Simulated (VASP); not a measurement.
# LiMg3 (P-6m2) in VASP: a series of runs

LiMg3 is run at these levels: LDA, BLYP+D3(BJ); tasks: relaxation of cell and atoms, single point.

Program: VASP 6.6.1. These are calculated values, not measurements. Logs are shortened: lines on timing, memory, paths and dates and some standing lists are left out, and cuts for length are marked.

### Step 1. The cell of the first run

The structure is hexagonal, space group P-6m2 (No. 187). The conventional cell has a = 3.146 Å, b = 3.146 Å, c = 10.122 Å, α = 90.00°, β = 90.00°, γ = 120.00°. Li (site symmetry -6m2) has 6 Mg at 3.05 Å and 6 Li at 3.15 Å within 4.0 Å. Within 4.1 Å of Mg (site symmetry -6m2) lie 12 Mg at 3.15 to 3.18 Å. Within 4.0 Å of Mg (site symmetry 3m) lie 3 Li at 3.05 Å and 9 Mg at 3.15 to 3.18 Å.

### Step 2. Relaxation of cell and atoms, LDA

File INCAR:

```
  PREC = Accurate
  ENCUT = 750
  EDIFF = 1E-7
  ISMEAR = -1
  SIGMA = 0.05
  LREAL = F
  LASPH = T
  NELM = 120
  ALGO = Normal
  ISIF = 3
  LWAVE = F
  LCHARG = F
  IBRION = 2
  NSW = 80
  EDIFFG = -0.01
  GGA_COMPAT = F
  NELMIN = 4
```

File KPOINTS:

```
regular mesh
0
Gamma
  9 9 3
```

File POSCAR:

```
LiMg3
1.0
    3.1461700000      0.0000000000      0.0000000000
   -1.5730850000      2.7246631446      0.0000000000
    0.0000000000      0.0000000000     10.1216000000
Li Mg
1 3
Direct
    0.6666666667      0.3333333333      0.5000000000
    0.6666666667      0.3333333333      0.0000000000
    0.0000000000      0.0000000000      0.7425700000
    0.0000000000      0.0000000000      0.2574300000
```

Potentials or basis: VASP PAW LDA potentials, release 64 (Li_sv, Mg).

On the command line:

```sh
$ cat potpaw_LDA.64/Li_sv/POTCAR potpaw_LDA.64/Mg/POTCAR > POTCAR
$ mpirun -np 1 vasp_std > vasp.out
```

OUTCAR:

```text
PREC = Accurate
   ENCUT = 750
   EDIFF = 1E-7
   ISMEAR = -1
   LREAL = F
   LASPH = T
   NELM = 120
   ISIF = 3
   IBRION = 2
   NSW = 80
   EDIFFG = -0.01
   NELMIN = 4

 ion  position               nearest neighbor table
   1  0.667  0.333  0.500-   3 3.05   4 3.05   3 3.05   4 3.05   3 3.05   4 3.05
   2  0.667  0.333  0.000-   3 3.18   4 3.18   3 3.18   4 3.18   3 3.18   4 3.18
   3  0.000  0.000  0.743-   1 3.05   1 3.05   1 3.05   2 3.18   2 3.18   2 3.18
   4  0.000  0.000  0.257-   1 3.05   1 3.05   1 3.05   2 3.18   2 3.18   2 3.18

  LATTYP: Found a hexagonal cell.
 ALAT       =     3.1461700000
 C/A-ratio  =     3.2171179561

  Lattice vectors:

 A1 = (   3.1461700000,   0.0000000000,   0.0000000000)
 A2 = (  -1.5730850000,   2.7246631446,   0.0000000000)
 A3 = (   0.0000000000,   0.0000000000,  10.1216000000)

Analysis of symmetry for initial positions (statically):
=====================================================================
 Subroutine PRICEL returns:
 Original cell was already a primitive cell.

 Routine SETGRP: Setting up the symmetry group for a
 hexagonal supercell.

 Subroutine GETGRP returns: Found 12 space group operations
 (whereof 12 operations were pure point group operations)
 out of a pool of 24 trial point group operations.

The static configuration has the point symmetry D_3h.

Analysis of symmetry for dynamics (positions and initial velocities):
=====================================================================
 Subroutine PRICEL returns:
 Original cell was already a primitive cell.

 Routine SETGRP: Setting up the symmetry group for a
 hexagonal supercell.

 Subroutine GETGRP returns: Found 12 space group operations
 (whereof 12 operations were pure point group operations)
 out of a pool of 24 trial point group operations.

The dynamic configuration has the point symmetry D_3h.

 Subroutine INISYM returns: Found 12 space group operations
 (whereof 12 operations are pure point group operations),
 and found     1 'primitive' translations

----------------------------------------------------------------------------------------

                                     Primitive cell

  volume of cell :      86.7649

  direct lattice vectors                    reciprocal lattice vectors
     3.146170000  0.000000000  0.000000000     0.317846779  0.183508923  0.000000000
    -1.573085000  2.724663145  0.000000000     0.000000000  0.367017847  0.000000000
     0.000000000  0.000000000 10.121600000     0.000000000  0.000000000  0.098798609

  length of vectors
     3.146170000  3.146170000 10.121600000     0.367017847  0.367017847  0.098798609

  position of ions in fractional coordinates (direct lattice)
     0.666666667  0.333333333  0.500000000
     0.666666667  0.333333333  0.000000000
     0.000000000  0.000000000  0.742570000
     0.000000000  0.000000000  0.257430000

  ion indices of the primitive-cell ions
   primitive index   ion index
                 1           1
                 2           2
                 3           3
                 4           4

----------------------------------------------------------------------------------------

 KPOINTS: regular mesh

Automatic generation of k-mesh.
 Grid dimensions read from file:
 generate k-points for:    9    9    3

 Generating k-lattice:

  Cartesian coordinates                     Fractional coordinates (reciprocal lattice)
     0.035316309  0.020389880  0.000000000     0.111111111  0.000000000  0.000000000
     0.000000000  0.040779761  0.000000000     0.000000000  0.111111111  0.000000000
     0.000000000  0.000000000  0.032932870     0.000000000  0.000000000  0.333333333

  Length of vectors
     0.040779761  0.040779761  0.032932870

  Shift w.r.t. Gamma in fractional coordinates (k-lattice)
     0.000000000  0.000000000  0.000000000

 Subroutine IBZKPT returns following result:
 ===========================================

 Found     24 irreducible k-points:

 Following reciprocal coordinates:
            Coordinates               Weight
  0.000000  0.000000  0.000000      1.000000
  0.111111  0.000000  0.000000      6.000000
  0.222222  0.000000  0.000000      6.000000
  0.333333  0.000000  0.000000      6.000000
  0.444444  0.000000  0.000000      6.000000
  0.111111  0.111111  0.000000      6.000000
[... 16 lines left out ...]
  0.333333  0.222222  0.333333     24.000000
  0.333333  0.333333  0.333333      4.000000
   k-points           NKPTS =     24   k-points in BZ     NKDIM =     24   number of bands    NBANDS=      8
   number of dos      NEDOS =    301   number of ions     NIONS =      4
   total plane-waves  NPLWV =  70560
   dimension x,y,z NGX =    28 NGY =   28 NGZ =   90
   dimension x,y,z NGXF=    56 NGYF=   56 NGZF=  180
   ions per type =               1   3
   NGX,Y,Z   is equivalent  to a cutoff of  14.80, 14.80, 14.78 a.u.
   NGXF,Y,Z  is equivalent  to a cutoff of  29.59, 29.59, 29.56 a.u.
 SYSTEM =  unknown system
   PREC   = accura    normal or accurate (medium, high low for compatibility)
   ISTART =      0    job   : 0-new  1-cont  2-samecut
   ICHARG =      2    charge: 1-file 2-atom 10-const
   ISPIN  =      1    spin polarized calculation?
   LNONCOLLINEAR =      F non collinear calculations
   LSORBIT =      F    spin-orbit coupling
   LASPH  =      T    aspherical Exc in radial PAW
   ENCUT  =  750.0 eV  55.12 Ry    7.42 a.u.   7.03  7.03 22.60*2*pi/ulx,y,z
   NELM   =    120;   NELMIN=  4; NELMDL= -5     # of ELM steps
   EDIFF  = 0.1E-06   stopping-criterion for ELM
   LREAL  =      F    real-space projection
   EDIFFG = -.1E-01   stopping-criterion for IOM
   NSW    =     80    number of steps for IOM
   IBRION =      2    ionic relax: 0-MD 1-quasi-New 2-CG
   NFREE  =      1    steps in history (QN), initial steepest desc. (CG)
   ISIF   =      3    stress and relaxation
   ISYM   =      2    0-nonsym 1-usesym 2-fastsym
   POTIM  = 0.5000    time-step for ionic-motion
   TEBEG  =    0.0;   TEEND  =   0.0 temperature during run
   PSTRESS=    0.0 pullay stress
   NELECT =       9.0000    total number of electrons
   NUPDOWN=      -1.0000    fix difference up-down
   EMIN   =  10.00;   EMAX   =-10.00  energy-range for DOS
   EFERMI =   0.00;   METHOD = LEGACY
   ISMEAR =    -1;   SIGMA  =   0.05  broadening in eV -4-tet -1-fermi 0-gaus
   EFERMI_NEDOS =   21; number of points for ismear=-14 and -15
   IALGO  =     38    algorithm
   IMIX   =      4    mixing-type and parameters
     AMIX     =   0.40;   BMIX     =  1.00
     AMIX_MAG =   1.60;   BMIX_MAG =  1.00
  volume/ion in A,a.u.               =      21.69       146.38
  Fermi-wavevector in a.u.,A,eV,Ry     =   0.769203  1.453583  8.050202  0.591673
  Thomas-Fermi vector in A             =   1.870141
   LORBIT       =      0    0 simple, 1 ext, 2 COOP (PROOUT), +10 PAW based schemes
   GGA     = CA    functional components
   LHFCALC =     F    Hartree Fock is set to
   AEXX    =    0.0000 exact exchange contribution
   IVDW    =     0    specifies the selected vdW correction
   LEPSILON=     F    determine dielectric tensor
   LRPA    =     F    only Hartree local field effects (RPA)
 conjugate gradient relaxation of ions
 non-spin polarized calculation
  energy-cutoff  :      750.00
  volume of cell :       86.76
 maximum number of plane-waves:      4071
   NGX = 15   NGY = 15   NGZ = 45

--------------------------------------- Ionic step        1  -------------------------------------------

 number of electron       8.9999999 magnetization

 Free energy of the ion-electron system (eV)
  ---------------------------------------------------
  ext. energy  EPLUGINS =         0.00000000
  ---------------------------------------------------
  free energy    TOTEN  =        -7.58663679 eV

  energy without entropy =       -7.57266681  energy(sigma->0) =       -7.57965180

------------------------ aborting loop because EDIFF is reached ----------------------------------------

  FORCE on cell =-STRESS in cart. coord.  units (eV):
  Direction    XX          YY          ZZ          XY          YZ          ZX
  --------------------------------------------------------------------------------------
  -------------------------------------------------------------------------------------
  Total       -0.7518097     -0.7518097     -1.2689201     -0.0000000     -0.0000000      0.0000000
  in kB      -13.8827123    -13.8827123    -23.4315322     -0.0000000     -0.0000000      0.0000000
  external PRESSURE =     -17.0656523 kB  Pullay stress =       0.0000000 kB

 VOLUME and BASIS-vectors are now :
 -----------------------------------------------------------------------------
  energy-cutoff  :      750.00
  volume of cell :       86.76
      direct lattice vectors                 reciprocal lattice vectors
     3.146170000  0.000000000  0.000000000     0.317846779  0.183508923  0.000000000
    -1.573085000  2.724663145  0.000000000     0.000000000  0.367017847  0.000000000
     0.000000000  0.000000000 10.121600000     0.000000000  0.000000000  0.098798609
[... 229 lines left out ...]
 POSITION                                       TOTAL-FORCE (eV/Angst)
 -----------------------------------------------------------------------------------
      1.55168      0.89586      4.92224        -0.000000      0.000000      0.000000
      1.55168      0.89586      9.84447         0.000000     -0.000000      0.000000
     -0.00000     -0.00000      7.30667        -0.000000      0.000000     -0.015971
      0.00000     -0.00000      2.53780        -0.000000     -0.000000      0.015971
 -----------------------------------------------------------------------------------
    total drift:                               -0.000000      0.000000      0.000000

  FREE ENERGIE OF THE ION-ELECTRON SYSTEM (eV)
  ---------------------------------------------------
  free  energy   TOTEN  =        -7.6151442533 eV

  energy  without entropy=       -7.6022251210  energy(sigma->0) =       -7.60868469

--------------------------------------- Ionic step        8  -------------------------------------------

 number of electron       9.0000001 magnetization

 Free energy of the ion-electron system (eV)
  ---------------------------------------------------
  ext. energy  EPLUGINS =         0.00000000
  ---------------------------------------------------
  free energy    TOTEN  =        -7.61525116 eV

  energy without entropy =       -7.60239317  energy(sigma->0) =       -7.60882217

 E-fermi :   2.3582     XC(G=0):  -8.5995

 val. band max:        2.3391921835   @ k =   0.3333   0.2222   0.3333
 cond. band min:       2.4135097781   @ k =   0.3333   0.2222   0.0000
 fundamental gap:      0.0743175946
 Fermi energy:         2.3581880542

 k-point     1 :       0.0000    0.0000    0.0000
  band No.  band energies     occupation
      1     -43.0133      2.00000
      2      -4.4709      2.00000
      3      -3.1926      2.00000
      4      -1.9122      2.00000
      5       1.1825      2.00000
      6       2.6152      0.01165
      7       8.4018      0.00000
      8       9.2919      0.00000

 k-point     2 :       0.1111    0.0000    0.0000
  band No.  band energies     occupation
      1     -43.0119      2.00000
      2      -4.2161      2.00000
      3      -2.9381      2.00000
      4      -1.6831      2.00000
      5       1.4187      2.00000
      6       2.8110      0.00023
      7       8.5997      0.00000
      8       9.3797      0.00000
[... 262 lines left out ...]
 POSITION                                       TOTAL-FORCE (eV/Angst)
 -----------------------------------------------------------------------------------
      1.55102      0.89548      4.92303        -0.000000     -0.000000      0.000000
      1.55102      0.89548      0.00000         0.000000     -0.000000      0.000000
      1.55102      2.68644      7.30161         0.000000     -0.000000      0.000366
      0.00000     -0.00000      2.54446         0.000000      0.000000     -0.000366
 -----------------------------------------------------------------------------------
    total drift:                               -0.000000      0.000000      0.000000

  FREE ENERGIE OF THE ION-ELECTRON SYSTEM (eV)
  ---------------------------------------------------
  free  energy   TOTEN  =        -7.6152511594 eV

  energy  without entropy=       -7.6023931713  energy(sigma->0) =       -7.60882217

 reached required accuracy - stopping structural energy minimisation
```

Wall time 2.1 min (1 thread of Intel Xeon 8481C, shared host); peak memory 0.23 GiB.

What came out:

| Item | Value |
| --- | --- |
| Free energy | -7.6153 eV |
| Relaxed volume | 20.51 Å³/atom |
| Relaxed cell | a = 3.102 Å, b = 3.102 Å, c = 9.846 Å, α = 90.00°, β = 90.00°, γ = 120.00° |
| Space group after relaxing (to 0.1 Å) | P-6m2 (No. 187) |
| Energy gained by relaxing | 7.2 meV/atom |
| Ionic steps | 8 |
| Pressure after relaxing | 0.0 GPa |
| Band gap on the k mesh | zero (an odd number of electrons rules out a gap without spin polarisation) |

The path:
```
step  energy change (eV)  largest force (eV/Å)  pressure (GPa)  volume (Å³)
   1              0.0000                0.0291           -1.71        86.76
   2             -0.0237                0.0032           -0.71        83.89
   3             -0.0281                0.0267           -0.02        82.18
   4             -0.0282                0.0282            0.02        82.08
   5             -0.0283                0.0254            0.01        82.10
   6             -0.0284                0.0218           -0.01        82.13
   7             -0.0285                0.0160           -0.01        82.11
   8             -0.0286                0.0004           -0.01        82.05
```

Final structure:
```yaml
crystal:
  lattice:
    - [3.10204, 0.00000, 0.00000]
    - [-1.55102, 2.68644, 0.00000]
    - [0.00000, 0.00000, 9.84606]
  atoms:
    - { symbol: Li, position: [0.66667, 0.33333, 0.50000] }
    - { symbol: Mg, position: [0.66667, 0.33333, 0.00000] }
    - { symbol: Mg, position: [0.00000, 0.00000, 0.74158] }
    - { symbol: Mg, position: [0.00000, 0.00000, 0.25842] }
```

Levels at points of the mesh, in eV from the Fermi level:
| k point | band 2 | band 3 | band 4 | band 5 | band 6 | band 7 | band 8 |
| --- | --- | --- | --- | --- | --- | --- | --- |
| (0.00, 0.00, 0.00) | -6.83 | -5.55 | -4.27 | -1.18 | 0.26 | 6.04 | 6.93 |

### Step 3. Single point, BLYP+D3(BJ)

This run uses another cell than the first one, of 19.25 Å³/atom.

File INCAR:

```
  PREC = Accurate
  ENCUT = 750
  EDIFF = 1E-6
  ISMEAR = -1
  SIGMA = 0.05
  LREAL = F
  LASPH = T
  NELM = 120
  ALGO = Normal
  ISIF = 2
  LWAVE = F
  LCHARG = F
  GGA = B5
  ALDAX = 1.0
  AGGAX = 1.0
  AGGAC = 1.0
  ALDAC = 0.0
  IVDW = 12
  VDW_S6 = 1.0
  VDW_S8 = 2.6996
  VDW_A1 = 0.4298
  VDW_A2 = 4.2359
  NBANDS = 12
  GGA_COMPAT = F
```

KPOINTS is that of step 2.

File POSCAR:

```
LiMg3
1.0
    3.0432452206      0.0000000000      0.0000000000
   -1.5216226103      2.6355276710      0.0000000000
    0.0000000000      0.0000000000      9.6018992764
Li Mg
1 3
Direct
    0.6666666667      0.3333333333      0.5000000000
    0.6666666667      0.3333333333      0.0000000000
    0.0000000000      0.0000000000      0.7372787419
    0.0000000000      0.0000000000      0.2627212581
```

Potentials or basis: VASP PAW PBE potentials, release 64 (Li_sv, Mg).

On the command line:

```sh
$ cat potpaw_PBE.64/Li_sv/POTCAR potpaw_PBE.64/Mg/POTCAR > POTCAR
$ mpirun -np 1 vasp_std > vasp.out
```

Wall time 76 s (1 thread of Intel Xeon 8481C, shared host); peak memory 0.26 GiB.

It converged, with:

```
Free energy                : -6.4364 eV
Pressure                   : 0.0 GPa
Largest force              : 0.003 eV/Å
Band gap on the k mesh     : zero (an odd number of electrons rules out a gap without spin polarisation)
Dispersion energy per atom : -0.666 eV
```

Forces on the atoms (eV/Å):
```
Li   0.000  0.000  0.000
Mg   0.000  0.000  0.000
Mg   0.000  0.000  0.003
Mg   0.000  0.000 -0.003
```

Levels at points of the mesh, in eV from the Fermi level:
| k point | band 1 | band 2 | band 3 | band 4 | band 5 | band 6 | band 7 | band 8 | band 9 | band 10 |
| --- | --- | --- | --- | --- | --- | --- | --- | --- | --- | --- |
| (0.00, 0.00, 0.00) | -46.96 | -7.05 | -5.75 | -4.47 | -1.22 | 0.34 | 6.37 | 7.32 | 11.70 | 11.70 |

Caveat: the PAW data sets were made with another functional, which shifts forces and pressure a little.

The gap in the log of VASP goes by the Fermi energy; the results here count the filled bands.